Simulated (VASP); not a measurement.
# Mg (P6_3/mmc) in VASP: single point with r2SCAN0

Aim: the single point of Mg with r2SCAN0.

All numbers are computed with VASP 6.6.1; they aren't measurements. Logs are shortened: lines on timing, memory, paths and dates and some standing lists are left out, and cuts for length are marked.

## (1) The cell of the first run

Symmetry: P6_3/mmc, No. 194, hexagonal system. Conventional cell: a = 3.178 Å, b = 3.178 Å, c = 5.161 Å, α = 90.00°, β = 90.00°, γ = 120.00°. Mg (site symmetry -6m2) has 12 Mg at 3.17 to 3.18 Å within 4.2 Å.

## (2) Single point, r2SCAN0

Input file POSCAR:

```
Mg
1.0
    3.1778071035      0.0000000000      0.0000000000
   -1.5889035517      2.7520616799      0.0000000000
    0.0000000000      0.0000000000      5.1610448844
Mg
2
Direct
    0.3333333333      0.6666666667      0.2500000000
    0.6666666667      0.3333333333      0.7500000000
```

Input file INCAR.step1:

```
PREC = Accurate ; ENCUT = 520
EDIFF = 1E-5 ; ISMEAR = -1
SIGMA = 0.05 ; LREAL = F
LASPH = T ; NELM = 80
ALGO = Normal ; ISIF = 2
LWAVE = T ; NBANDS = 9
GGA = PE ; LUSENCCL = F
```

Input file INCAR.step2:

```
PREC = Accurate ; ENCUT = 520
EDIFF = 1E-6 ; ISMEAR = -1
SIGMA = 0.05 ; LREAL = F
LASPH = T ; NELM = 80
ALGO = Normal ; ISIF = 2
LWAVE = F ; LCHARG = T
METAGGA = R2SCAN ; LHFCALC = T
AEXX = 0.25 ; LMIXTAU = T
PRECFOCK = Normal ; LELF = T
LVHAR = T ; NBANDS = 9
ISTART = 1 ; LUSENCCL = F
```

Input file KPOINTS:

```
Automatic mesh
0
Gamma
  8 8 5
```

Potentials or basis: VASP PAW PBE potentials, release 64 (Mg).

The run is started by

```sh
$ cat potpaw_PBE.64/Mg/POTCAR > POTCAR
$ cp INCAR.step1 INCAR
$ mpirun -np 1 vasp_std > vasp.out
$ cp INCAR.step2 INCAR
$ mpirun -np 1 vasp_std > vasp.out
```

OUTCAR:

```text
PREC = Accurate
   ENCUT = 520
   EDIFF = 1E-6
   ISMEAR = -1
   LREAL = F
   LASPH = T
   NELM = 80
   ISIF = 2
   METAGGA = R2SCAN
   LHFCALC = T
   AEXX = 0.25
   PRECFOCK = Normal
   ISTART = 1

 ion  position               nearest neighbor table
   1  0.333  0.667  0.250-   2 3.17   2 3.17   2 3.17   2 3.17   2 3.17   2 3.17
   2  0.667  0.333  0.750-   1 3.17   1 3.17   1 3.17   1 3.17   1 3.17   1 3.17

  LATTYP: Found a hexagonal cell.
 ALAT       =     3.1778071035
 C/A-ratio  =     1.6240900458

  Lattice vectors:

 A1 = (   3.1778071035,   0.0000000000,   0.0000000000)
 A2 = (  -1.5889035517,   2.7520616799,   0.0000000000)
 A3 = (   0.0000000000,   0.0000000000,   5.1610448844)

Analysis of symmetry for initial positions (statically):
=====================================================================
 Subroutine PRICEL returns:
 Original cell was already a primitive cell.

 Routine SETGRP: Setting up the symmetry group for a
 hexagonal supercell.

 Subroutine GETGRP returns: Found 24 space group operations
 (whereof 12 operations were pure point group operations)
 out of a pool of 24 trial point group operations.

The static configuration has the point symmetry D_3d.
 The point group associated with its full space group is D_6h.

Analysis of symmetry for dynamics (positions and initial velocities):
=====================================================================
 Subroutine PRICEL returns:
 Original cell was already a primitive cell.

 Routine SETGRP: Setting up the symmetry group for a
 hexagonal supercell.

 Subroutine GETGRP returns: Found 24 space group operations
 (whereof 12 operations were pure point group operations)
 out of a pool of 24 trial point group operations.

The dynamic configuration has the point symmetry D_3d.
 The point group associated with its full space group is D_6h.

 Subroutine INISYM returns: Found 24 space group operations
 (whereof 12 operations are pure point group operations),
 and found     1 'primitive' translations

----------------------------------------------------------------------------------------

                                     Primitive cell

  volume of cell :      45.1360

  direct lattice vectors                    reciprocal lattice vectors
     3.177807104  0.000000000  0.000000000     0.314682411  0.181681975 -0.000000000
    -1.588903552  2.752061680  0.000000000     0.000000000  0.363363949  0.000000000
     0.000000000  0.000000000  5.161044884     0.000000000 -0.000000000  0.193759214

  length of vectors
     3.177807104  3.177807103  5.161044884     0.363363949  0.363363949  0.193759214

  position of ions in fractional coordinates (direct lattice)
     0.333333333  0.666666667  0.250000000
     0.666666667  0.333333333  0.750000000

  ion indices of the primitive-cell ions
   primitive index   ion index
                 1           1
                 2           2

----------------------------------------------------------------------------------------

 KPOINTS: Automatic mesh

Automatic generation of k-mesh.
 Grid dimensions read from file:
 generate k-points for:    8    8    5

 Generating k-lattice:

  Cartesian coordinates                     Fractional coordinates (reciprocal lattice)
     0.039335301  0.022710247 -0.000000000     0.125000000  0.000000000  0.000000000
     0.000000000  0.045420494  0.000000000     0.000000000  0.125000000  0.000000000
     0.000000000 -0.000000000  0.038751843     0.000000000  0.000000000  0.200000000

  Length of vectors
     0.045420494  0.045420494  0.038751843

  Shift w.r.t. Gamma in fractional coordinates (k-lattice)
     0.000000000  0.000000000  0.000000000

 Subroutine IBZKPT returns following result:
 ===========================================

 Found     30 irreducible k-points:

 Following reciprocal coordinates:
            Coordinates               Weight
  0.000000  0.000000  0.000000      1.000000
  0.125000  0.000000  0.000000      6.000000
  0.250000  0.000000  0.000000      6.000000
  0.375000  0.000000  0.000000      6.000000
  0.500000  0.000000  0.000000      3.000000
  0.125000  0.125000  0.000000      6.000000
[... 16 lines left out ...]
  0.250000  0.000000  0.400000     12.000000
  0.375000  0.000000  0.400000     12.000000
 [... further k-points ...]
   k-points           NKPTS =     30   k-points in BZ     NKDIM =    320   number of bands    NBANDS=      9
   number of dos      NEDOS =    301   number of ions     NIONS =      2
   total plane-waves  NPLWV =  23040
   dimension x,y,z NGX =    24 NGY =   24 NGZ =   40
   dimension x,y,z NGXF=    48 NGYF=   48 NGZF=   80
   ions per type =               2
   NGX,Y,Z   is equivalent  to a cutoff of  12.56, 12.56, 12.88 a.u.
   NGXF,Y,Z  is equivalent  to a cutoff of  25.11, 25.11, 25.77 a.u.
 SYSTEM =  unknown system
   PREC   = accura    normal or accurate (medium, high low for compatibility)
   ISTART =      1    job   : 0-new  1-cont  2-samecut
   ICHARG =      0    charge: 1-file 2-atom 10-const
   ISPIN  =      1    spin polarized calculation?
   LNONCOLLINEAR =      F non collinear calculations
   LSORBIT =      F    spin-orbit coupling
   LASPH  =      T    aspherical Exc in radial PAW
   ENCUT  =  520.0 eV  38.22 Ry    6.18 a.u.   5.91  5.91  9.60*2*pi/ulx,y,z
   NELM   =     80;   NELMIN=  2; NELMDL=  0     # of ELM steps
   EDIFF  = 0.1E-05   stopping-criterion for ELM
   LREAL  =      F    real-space projection
   EDIFFG = 0.1E-04   stopping-criterion for IOM
   NSW    =      0    number of steps for IOM
   IBRION =     -1    ionic relax: 0-MD 1-quasi-New 2-CG
   NFREE  =      0    steps in history (QN), initial steepest desc. (CG)
   ISIF   =      2    stress and relaxation
   ISYM   =      3    0-nonsym 1-usesym 2-fastsym
   POTIM  = 0.5000    time-step for ionic-motion
   TEBEG  =    0.0;   TEEND  =   0.0 temperature during run
   PSTRESS=    0.0 pullay stress
   NELECT =       4.0000    total number of electrons
   NUPDOWN=      -1.0000    fix difference up-down
   EMIN   =  10.00;   EMAX   =-10.00  energy-range for DOS
   EFERMI =   0.00;   METHOD = LEGACY
   ISMEAR =    -1;   SIGMA  =   0.05  broadening in eV -4-tet -1-fermi 0-gaus
   EFERMI_NEDOS =   21; number of points for ismear=-14 and -15
   IALGO  =     38    algorithm
   IMIX   =      1    mixing-type and parameters
     AMIX     =   0.40;   BMIX     =  1.00
     AMIX_MAG =   1.60;   BMIX_MAG =  1.00
  volume/ion in A,a.u.               =      22.57       152.30
  Fermi-wavevector in a.u.,A,eV,Ry     =   0.729884  1.379280  7.248236  0.532730
  Thomas-Fermi vector in A             =   1.821716
   LORBIT       =      0    0 simple, 1 ext, 2 COOP (PROOUT), +10 PAW based schemes
   METAGGA = R2SCAN    functional components
   LHFCALC =     T    Hartree Fock is set to
   PRECFOCK=normal    Normal, Fast or Accurate (Low or Medium for compatibility)
   ENCUT4O =  -1.0   cutoff for four orbital integrals eV
   NKREDX  =     1    reduce k-point grid by
   NKREDY  =     1    reduce k-point grid by
   NKREDZ  =     1    reduce k-point grid by
   AEXX    =    0.2500 exact exchange contribution
   HFSCREEN=    0.0000 screening length (either q_TF or 0.3 A-1)
   HFSCREENC=   0.0000 screening length for correlation (either q_TF or 0.3 A-1)
   ENCUTFOCK=  -1.0 apply spherical cutoff to Coloumb kernel
   IVDW    =     0    specifies the selected vdW correction
   LEPSILON=     F    determine dielectric tensor
   LRPA    =     F    only Hartree local field effects (RPA)
 non-spin polarized calculation
  energy-cutoff  :      520.00
  volume of cell :       45.14
 maximum number of plane-waves:      1236
 NGX is ok and might be reduce to    24
  NGX = 18; NGY = 18; NGZ = 30

 number of electron       4.0000000 magnetization

 Free energy of the ion-electron system (eV)
  ---------------------------------------------------
  ext. energy  EPLUGINS =         0.00000000
  ---------------------------------------------------
  free energy    TOTEN  =        -7.09303331 eV

  energy without entropy =       -7.09183588  energy(sigma->0) =       -7.09243460

 E-fermi :   2.6585     XC(G=0):  -7.0508

 val. band max:        2.5546834115   @ k =   0.2500   0.0000   0.0000
 cond. band min:       3.0006848284   @ k =   0.5000   0.0000   0.4000
 fundamental gap:      0.4460014169
 Fermi energy:         2.6584635180

 k-point     1 :       0.0000    0.0000    0.0000
  band No.  band energies     occupation
      1      -6.0790      2.00000
      2       0.2552      2.00000
      3       1.0826      2.00000
      4      15.3535      0.00000
      5      15.3535      0.00000
      6      15.5295      0.00000
      7      15.5295      0.00000
      8      16.2587      0.00000
      9      18.1343      0.00000

 k-point     2 :       0.1250    0.0000    0.0000
  band No.  band energies     occupation
      1      -5.7119      2.00000
      2       0.6111      2.00000
      3       1.4435      2.00000
      4      11.5202      0.00000
      5      13.5049      0.00000
      6      14.2829      0.00000
      7      16.5746      0.00000
      8      17.0870      0.00000
      9      17.6719      0.00000

 k-point     3 :       0.2500    0.0000    0.0000
  band No.  band energies     occupation
      1      -4.6124      2.00000
      2       1.7290      2.00000
      3       2.5547      1.77702
      4       7.5558      0.00000
      5      12.1061      0.00000
      6      12.1580      0.00000
      7      12.6827      0.00000
      8      14.7882      0.00000
      9      16.8729      0.00000

 k-point     4 :       0.3750    0.0000    0.0000
  band No.  band energies     occupation
      1      -2.7827      2.00000
      2       3.2121      0.00003
      3       3.9186      0.00000
      4       5.2464      0.00000
      5       9.2547      0.00000
      6       9.7288      0.00000
      7      11.2621      0.00000
      8      13.1841      0.00000
      9      15.9311      0.00000
[... 205 lines left out ...]
 k-point    22 :       0.1250    0.0000    0.4000
  band No.  band energies     occupation
      1      -4.6455      2.00000
      2      -3.3158      2.00000
      3       7.5340      0.00000
      4      10.8237      0.00000
      5      12.4379      0.00000
      6      13.3225      0.00000
      7      14.3042      0.00000
      8      15.2912      0.00000
      9      16.1067      0.00000

 k-point    23 :       0.2500    0.0000    0.4000
  band No.  band energies     occupation
      1      -3.5460      2.00000
      2      -2.2148      2.00000
      3       7.8783      0.00000
      4       8.8640      0.00000
      5       9.4906      0.00000
      6      11.7931      0.00000
      7      12.9243      0.00000
      8      13.9444      0.00000
      9      14.5708      0.00000

 k-point    24 :       0.3750    0.0000    0.4000
  band No.  band energies     occupation
      1      -1.7128      2.00000
      2      -0.3819      2.00000
      3       4.6885      0.00000
      4       5.9039      0.00000
      5      10.0213      0.00000
      6      12.0836      0.00000
      7      12.3907      0.00000
      8      13.1065      0.00000
      9      13.8795      0.00000

 [... further k-points ...]
[... 5 lines left out ...]
  --------------------------------------------------------------------------------------
  -------------------------------------------------------------------------------------
  Total       -0.1581717     -0.1581717      0.1294095     -0.0000000     -0.0000000      0.0000000
  in kB       -5.6145636     -5.6145636      4.5936030     -0.0000000     -0.0000000      0.0000000
  external PRESSURE =      -2.2118414 kB  Pullay stress =       0.0000000 kB

 VOLUME and BASIS-vectors are now :
 -----------------------------------------------------------------------------
  energy-cutoff  :      520.00
  volume of cell :       45.14
      direct lattice vectors                 reciprocal lattice vectors
     3.177807104  0.000000000  0.000000000     0.314682411  0.181681975 -0.000000000
    -1.588903552  2.752061680  0.000000000     0.000000000  0.363363949  0.000000000
     0.000000000  0.000000000  5.161044884     0.000000000 -0.000000000  0.193759214

 POSITION                                       TOTAL-FORCE (eV/Angst)
 -----------------------------------------------------------------------------------
     -0.00000      1.83471      1.29026         0.000000      0.000000     -0.000000
      1.58890      0.91735      3.87078        -0.000000      0.000000      0.000000
 -----------------------------------------------------------------------------------
    total drift:                               -0.000000     -0.000000     -0.000000

  FREE ENERGIE OF THE ION-ELECTRON SYSTEM (eV)
  ---------------------------------------------------
  free  energy   TOTEN  =        -7.0930333128 eV

  energy  without entropy=       -7.0918358812  energy(sigma->0) =       -7.09243460
```

Run time: 44 min. Hardware: 1 × NVIDIA H100 80GB with 1 thread of AMD EPYC 7R13 (Zen 3), shared host; peak memory 1.3 GiB.

What came out:

```yaml
Free_energy: -7.0930 eV
Pressure: -0.2 GPa
Band_gap_on_the_k_mesh: zero (bands 2 and 3 overlap by 3.03 eV)
```

Stress tensor (GPa, compression positive):
```
-0.56  0.00  0.00
 0.00 -0.56  0.00
 0.00  0.00  0.46
```

Caveat: the PAW data sets were made with another functional, which shifts forces and pressure a little.

The gap in the log of VASP goes by the Fermi energy; the results here count the filled bands.